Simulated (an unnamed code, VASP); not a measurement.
# Cross-check of SnS2 (Berndtite-2T) between VASP and the unnamed code

Aim: how closely do two programs agree when they are given the same cell, functional and k mesh?

Main program and level: unnamed code; plane waves, with VASP 6.6.1 beside it; G0W0 gap at PBE.

The database entry behind the starting cell differs from later determinations by our own check (c about 0.5 % short), so it need not match the best structure at ambient conditions.

### 1. Starting point

The structure is trigonal, space group P-3m1 (No. 164). Conventional cell: a = 3.639 Å, b = 3.639 Å, c = 5.868 Å, α = 90.00°, β = 90.00°, γ = 120.00°. Nearest to Sn lie 6 S at 2.57 Å. S has 3 Sn at 2.57 Å nearest. Farther neighbours and most contacts between anions are not listed.

Coordinates:

```xyz
3
Lattice="3.6390 0.0000 0.0000 -1.8195 3.1515 0.0000 0.0000 0.0000 5.8680" Properties=species:S:1:pos:R:3 pbc="T T T"
Sn    0.0000    0.0000    0.0000
S     1.8195    1.0505    4.3798
S     0.0000    2.1010    1.4882
```

### 2. VASP: G0W0 gap, PBE

Quasiparticle shifts depend on high empty states and on the cores, so they are the hardest test of two PAW sets.

Lines of VASP's logs that name or quote its potential files are left out.

Input file INCAR:

```
SYSTEM = SnS2
PREC = Accurate
ENCUT = 300
ISMEAR = 0
SIGMA = 0.01
LREAL = .FALSE.
GGA = PE
NBANDS = 440
ALGO = EVGW0
NELMGW = 1
ENCUTGW = 200
NOMEGA = 48
PRECFOCK = Fast
NBANDSGW = 24
LWAVE = .FALSE.
LCHARG = .FALSE.
```

Input file POSCAR:

```
SnS2
1.0
    3.6390000000      0.0000000000      0.0000000000
   -1.8195000000      3.1514664444      0.0000000000
    0.0000000000      0.0000000000      5.8680000000
Sn S
1 2
Direct
    0.0000000000      0.0000000000      0.0000000000
    0.6666666667      0.3333333333      0.7463795953
    0.3333333333      0.6666666667      0.2536204047
```

Input file KPOINTS:

```
Automatic mesh
0
Gamma
6 6 4
0 0 0
```

Potentials, in the order of the species: Sn_d_GW and S_GW (PBE family, release 64).

On the command line:

```console
$ mpirun -np 8 vasp_std
```

Numbers of over 12 decimals in the logs are rounded to 6 here.

The program printed:

```text
[banner, memory and clock lines left out]
running    8 mpi-ranks, on    1 nodes
 distrk:  each k-point on    8 cores,    1 groups
 distr:  one band on    1 cores,    8 groups

 POSCAR found type information on POSCAR SnS
 POSCAR found :  2 types and       3 ions
|                                                                             |
|           W    W    AA    RRRRR   N    N  II  N    N   GGGG   !!!           |
|           W    W   A  A   R    R  NN   N  II  NN   N  G    G  !!!           |
|           W    W  A    A  R    R  N N  N  II  N N  N  G       !!!           |
|           W WW W  AAAAAA  RRRRR   N  N N  II  N  N N  G  GGG   !            |
|           WW  WW  A    A  R   R   N   NN  II  N   NN  G    G                |
|           W    W  A    A  R    R  N    N  II  N    N   GGGG   !!!           |
|                                                                             |
|     For optimal performance we recommend to set                             |
|       NCORE = 2 up to number-of-cores-per-socket                            |
|     NCORE specifies how many cores store one orbital (NPAR=cpu/NCORE).      |
|     This setting can greatly improve the performance of VASP for DFT.       |
|     The default, NCORE=1 might be grossly inefficient on modern             |
|     multi-core architectures or massively parallel machines. Do your        |
|     Unfortunately you need to use the default for GW and RPA                |
|     calculations (for HF NCORE is supported but not extensively tested      |
|     yet).                                                                   |
|                                                                             |

|                                                                             |
|           W    W    AA    RRRRR   N    N  II  N    N   GGGG   !!!           |
|           W    W   A  A   R    R  NN   N  II  NN   N  G    G  !!!           |
|           W    W  A    A  R    R  N N  N  II  N N  N  G       !!!           |
|           W WW W  AAAAAA  RRRRR   N  N N  II  N  N N  G  GGG   !            |
|           WW  WW  A    A  R   R   N   NN  II  N   NN  G    G                |
|           W    W  A    A  R    R  N    N  II  N    N   GGGG   !!!           |
|                                                                             |
|     The default for ENCUTGWSOFT is different in this version of VASP.       |
|     please manually set ENCUTGWSOFT =200 in the INCAR file.                 |
|                                                                             |

 LDA part: xc-table for (Slater+PW92), standard interpolation
 found WAVECAR, reading the header
 POSCAR, INCAR and KPOINTS ok, starting setup
 FFT: planning ... GRIDC
 FFT: planning ... GRID_SOFT
 FFT: planning ... GRID
 reading WAVECAR
 the WAVECAR file was read successfully
 initial charge from wavefunction

 The Fermi energy was updated, please check that it is located mid-gap
 values below the HOMO (VB) or above the LUMO (CB) will cause erroneous energies
 E-fermi :   4.5819

 calculate exact exchange contribution
 the WAVEDER file was read successfully
energies w=
    0.000    0.000    0.614    0.000    1.226    0.000    1.832    0.000
    2.432    0.000    3.023    0.000    3.604    0.000    4.175    0.000
    4.735    0.000    5.284    0.000    5.824    0.000    6.355    0.000
    6.878    0.000    7.395    0.000    7.908    0.000    8.418    0.000
    8.927    0.000    9.438    0.000    9.953    0.000   10.473    0.000
   11.003    0.000   11.545    0.000   12.101    0.000   12.677    0.000
   13.274    0.000   13.901    0.000   14.560    0.000   15.259    0.000
   16.006    0.000   16.809    0.000   17.680    0.000   18.633    0.000
   19.686    0.000   20.860    0.000   22.183    0.000   23.693    0.000
   25.437    0.000   27.483    0.000   29.923    0.000   32.891    0.000
   36.583    0.000   41.309    0.000   47.572    0.000   56.262    0.000
   69.103    0.000   89.948    0.000  129.503    0.000  232.813    0.000
 responsefunction array rank=     464
 LDA part: xc-table for (Slater+PW92), standard interpolation

 allocating   6 responsefunctions rank=   464
 shmem allocating  48 responsefunctions rank=   464
 response function shared by NCSHMEM nodes    1
 Doing            6  frequencies on each core in blocks of           48
NQ=   1    0.0000    0.0000    0.0000,
|.........|.........|.........|.........|.........|.........|.........|.........
 performed       2105000 updates of chi_q(r,r)
 total number of BLAS operations       2901.05 Gflops
NQ=   2    0.1667    0.0000    0.0000,
|.........|.........|.........|.........|.........|.........|.........|.........
 performed       6111000 updates of chi_q(r,r)
 total number of BLAS operations       8744.87 Gflops
NQ=   3    0.3333    0.0000    0.0000,
|.........|.........|.........|.........|.........|.........|.........|.........
 performed      10117000 updates of chi_q(r,r)
 total number of BLAS operations      14754.07 Gflops
NQ=   4    0.5000    0.0000    0.0000,
|.........|.........|.........|.........|.........|.........|.........|.........
 performed      13004000 updates of chi_q(r,r)
 total number of BLAS operations      18984.90 Gflops
NQ=   5    0.1667    0.1667    0.0000,
|.........|.........|.........|.........|.........|.........|.........|.........
 performed      17010000 updates of chi_q(r,r)
 total number of BLAS operations      24966.37 Gflops
NQ=   6    0.3333    0.1667    0.0000,
|.........|.........|.........|.........|.........|.........|.........|.........
 performed      21649000 updates of chi_q(r,r)
 total number of BLAS operations      32022.69 Gflops
NQ=   7    0.3333    0.3333    0.0000,
|.........|.........|.........|.........|.........|.........|.........|.........
 performed      24176000 updates of chi_q(r,r)
 total number of BLAS operations      35902.49 Gflops
NQ=   8    0.0000    0.0000    0.2500,
|.........|.........|.........|.........|.........|.........|.........|.........
 performed      26703000 updates of chi_q(r,r)
 total number of BLAS operations      39711.75 Gflops
NQ=   9    0.1667    0.0000    0.2500,
|.........|.........|.........|.........|.........|.........|.........|.........
 performed      30709000 updates of chi_q(r,r)
 total number of BLAS operations      45693.23 Gflops
NQ=  10    0.0000    0.1667    0.2500,
|.........|.........|.........|.........|.........|.........|.........|.........
 performed      34673000 updates of chi_q(r,r)
 total number of BLAS operations      51611.64 Gflops
NQ=  11    0.3333    0.0000    0.2500,
|.........|.........|.........|.........|.........|.........|.........|.........
 performed      38679000 updates of chi_q(r,r)
 total number of BLAS operations      57565.46 Gflops
NQ=  12    0.0000    0.3333    0.2500,
|.........|.........|.........|.........|.........|.........|.........|.........
 performed      42643000 updates of chi_q(r,r)
 total number of BLAS operations      63456.50 Gflops
NQ=  13    0.5000    0.0000    0.2500,
|.........|.........|.........|.........|.........|.........|.........|.........
 performed      46649000 updates of chi_q(r,r)
 total number of BLAS operations      69718.10 Gflops
NQ=  14    0.1667    0.1667    0.2500,
|.........|.........|.........|.........|.........|.........|.........|.........
 performed      51288000 updates of chi_q(r,r)
 total number of BLAS operations      76613.50 Gflops
NQ=  15    0.3333    0.1667    0.2500,
|.........|.........|.........|.........|.........|.........|.........|.........
 performed      55927000 updates of chi_q(r,r)
 total number of BLAS operations      83413.24 Gflops
NQ=  16   -0.1667    0.5000    0.2500,
|.........|.........|.........|.........|.........|.........|.........|.........
 performed      60566000 updates of chi_q(r,r)
 total number of BLAS operations      90212.99 Gflops
NQ=  17    0.3333    0.3333    0.2500,
|.........|.........|.........|.........|.........|.........|.........|.........
 performed      63347000 updates of chi_q(r,r)
 total number of BLAS operations      94251.06 Gflops
NQ=  18    0.0000    0.0000    0.5000,
|.........|.........|.........|.........|.........|.........|.........|.........
 performed      65452000 updates of chi_q(r,r)
 total number of BLAS operations      97784.44 Gflops
NQ=  19    0.1667    0.0000    0.5000,
|.........|.........|.........|.........|.........|.........|.........|.........
 performed      69458000 updates of chi_q(r,r)
 total number of BLAS operations     103877.19 Gflops
NQ=  20    0.3333    0.0000    0.5000,
|.........|.........|.........|.........|.........|.........|.........|.........
 performed      73464000 updates of chi_q(r,r)
 total number of BLAS operations     109803.41 Gflops
NQ=  21    0.5000    0.0000    0.5000,
|.........|.........|.........|.........|.........|.........|.........|.........
 performed      76351000 updates of chi_q(r,r)
 total number of BLAS operations     114113.69 Gflops
NQ=  22    0.1667    0.1667    0.5000,
|.........|.........|.........|.........|.........|.........|.........|.........
 performed      80357000 updates of chi_q(r,r)
 total number of BLAS operations     119984.91 Gflops
NQ=  23    0.3333    0.1667    0.5000,
|.........|.........|.........|.........|.........|.........|.........|.........
 performed      84996000 updates of chi_q(r,r)
 total number of BLAS operations     126848.35 Gflops
NQ=  24    0.3333    0.3333    0.5000,
|.........|.........|.........|.........|.........|.........|.........|.........
 performed      87523000 updates of chi_q(r,r)
 total number of BLAS operations     130835.18 Gflops
 resolving degeneracies of screened two electron integrals

 calculate QP shifts <psi_nk| G(iteration)W_0 |psi_nk>: iteration 1
 entering main loop
```

Parts of OUTCAR (step 2):

```text
ion  position               nearest neighbor table
   1  0.000  0.000  0.000-   2 2.57   3 2.57   2 2.57   3 2.57   2 2.57   3 2.57
   2  0.667  0.333  0.746-   1 2.57   1 2.57   1 2.57
   3  0.333  0.667  0.254-   1 2.57   1 2.57   1 2.57

  LATTYP: Found a hexagonal cell.
 ALAT       =     3.6390000000
 C/A-ratio  =     1.6125309151

 Subroutine GETGRP returns: Found 12 space group operations
 (whereof 12 operations were pure point group operations)

The static configuration has the point symmetry D_3d.

 Found     24 irreducible k-points:

   k-points           NKPTS =     24   k-points in BZ     NKDIM =    144   number of bands    NBANDS=    440

   dimension x,y,z NGX =    24 NGY =   24 NGZ =   36
   dimension x,y,z NGXF=    48 NGYF=   48 NGZF=   72

   ENCUT  =  300.0 eV  22.05 Ry    4.70 a.u.   5.14  5.14  8.29*2*pi/ulx,y,z

   NELECT =      26.0000    total number of electrons

  energy-cutoff  :      300.00
  volume of cell :       67.30
      direct lattice vectors                 reciprocal lattice vectors
     3.639000000  0.000000000  0.000000000     0.274800769  0.158656298  0.000000000
    -1.819500000  3.151466444  0.000000000     0.000000000  0.317312596  0.000000000
     0.000000000  0.000000000  5.868000000     0.000000000  0.000000000  0.170415815

 k-points in reciprocal lattice and weights: Automatic mesh
   0.00000000  0.00000000  0.00000000       0.007
   0.16666667  0.00000000  0.00000000       0.042
   0.33333333  0.00000000  0.00000000       0.042
   0.50000000  0.00000000  0.00000000       0.021
   0.16666667  0.16666667  0.00000000       0.042
   0.33333333  0.16666667  0.00000000       0.083
   0.33333333  0.33333333  0.00000000       0.014
   0.00000000  0.00000000  0.25000000       0.014
   0.16666667  0.00000000  0.25000000       0.042
[...]
0.33333333  0.16666667  0.50000000       0.083
   0.33333333  0.33333333  0.50000000       0.014

 E-fermi :   4.5819

 QP shifts <psi_nk| G(iteration)W_0 |psi_nk>: iteration 1
 for sc-GW calculations column KS-energies equals QP-energies in previous step
 and V_xc(KS)=  KS-energies - (<T + V_ion + V_H > + <T+V_H+V_ion>^1  + <V_x>^1)
 k-point   1 :       0.0000    0.0000    0.0000
  band No.  KS-energies  QP-energies   sigma(KS)   V_xc(KS)     V^pw_x(r,r')   Z            occupation Imag(sigma)
    ...
     10       3.2749       2.5638     -14.2768     -13.3086     -15.8850       0.7345       2.0000       0.0687
     11       3.5322       2.8727     -14.2908     -13.3866     -15.7953       0.7294       2.0000       0.0689
     12       3.5322       2.8727     -14.2908     -13.3866     -15.7953       0.7294       2.0000       0.0689
     13       3.8618       3.1311     -14.4752     -13.4762     -16.1221       0.7315       2.0000       0.0681
     14       5.7916       5.9272     -12.0917     -12.2666      -8.4374       0.7751       0.0000      -0.0635
     15       7.5714       7.7053     -10.2492     -10.4194      -6.0248       0.7865       0.0000      -0.1026
     16       9.3384       9.6268     -11.0866     -11.4609      -6.3117       0.7705       0.0000      -0.1498
     17       9.3384       9.6268     -11.0866     -11.4609      -6.3117       0.7705       0.0000      -0.1498
    ...

 k-point   2 :       0.1667    0.0000    0.0000
  band No.  KS-energies  QP-energies   sigma(KS)   V_xc(KS)     V^pw_x(r,r')   Z            occupation Imag(sigma)
    ...
     10       2.4845       1.7854     -13.6295     -12.6653     -15.4078       0.7251       2.0000       0.0985
     11       2.5106       1.7982     -13.8681     -12.8854     -15.7179       0.7250       2.0000       0.0945
     12       3.7674       3.0981     -14.4451     -13.5330     -15.8793       0.7337       2.0000       0.0621
     13       3.8296       3.1032     -14.4024     -13.4087     -16.0364       0.7311       2.0000       0.0680
     14       6.7420       6.9556     -12.7606     -13.0446      -8.8799       0.7521       0.0000      -0.0807
     15       8.3654       8.5303     -10.5230     -10.7343      -6.1216       0.7802       0.0000      -0.1127
     16       9.3582       9.5786     -11.0999     -11.3863      -6.4594       0.7696       0.0000      -0.1467
     17       9.7865      10.0966     -11.2964     -11.7015      -6.3876       0.7654       0.0000      -0.1700
    ...

 k-point   3 :       0.3333    0.0000    0.0000
  band No.  KS-energies  QP-energies   sigma(KS)   V_xc(KS)     V^pw_x(r,r')   Z            occupation Imag(sigma)
    ...
     10       1.1298       0.3624     -12.9915     -11.9207     -15.5442       0.7167       2.0000       0.2069
     11       1.6890       0.9639     -13.5554     -12.5485     -15.6968       0.7202       2.0000       0.1375
     12       3.3681       2.6415     -13.9038     -12.9026     -15.6243       0.7257       2.0000       0.0768
     13       3.6778       2.9971     -14.3806     -13.4509     -15.8513       0.7322       2.0000       0.0644
     14       5.9971       6.1646     -11.9365     -12.1562      -8.2502       0.7625       0.0000      -0.0744
     15       8.5390       8.7148     -10.6121     -10.8380      -6.1923       0.7779       0.0000      -0.1173
     16      10.0092      10.3171     -11.1661     -11.5701      -6.2795       0.7622       0.0000      -0.1787
     17      10.1432      10.2690      -9.6702      -9.8328      -5.1395       0.7743       0.0000      -0.1393
    ...

 k-point   4 :       0.5000    0.0000    0.0000
  band No.  KS-energies  QP-energies   sigma(KS)   V_xc(KS)     V^pw_x(r,r')   Z            occupation Imag(sigma)
    ...
     10       1.0676       0.2986     -12.9916     -11.9129     -15.6738       0.7129       2.0000       0.2245
     11       1.3707       0.6395     -13.4516     -12.4362     -15.7058       0.7201       2.0000       0.1598
     12       2.7645       2.0461     -13.2069     -12.2117     -15.0312       0.7219       2.0000       0.0967
     13       3.5951       2.9083     -14.3383     -13.3986     -15.8392       0.7309       2.0000       0.0664
     14       5.6017       5.7196     -12.0130     -12.1674      -8.5631       0.7632       0.0000      -0.0673
     15       8.3188       8.4773     -10.3405     -10.5436      -5.9965       0.7808       0.0000      -0.1139
     16       9.7453       9.8369      -9.4768      -9.5944      -5.1013       0.7794       0.0000      -0.1264
     17       9.9024      10.1999     -10.9965     -11.3856      -6.1964       0.7645       0.0000      -0.1727
    ...

[... 4 further parts left out ...]
```

[end of part 1 of 2]

[Lines on the potential files, build, host, timing and source positions are cut from VASP's logs without a mark.]

[Logs are printed without paths, hosts, clocks, repeated set-up lines and the standing remarks that a program may print on its own settings, such as how far it seeks lower states.]

[Hosts, paths, dates, database ids (printed as entryN), source tags and the programs' standing remarks are cut or masked in the printed files.]
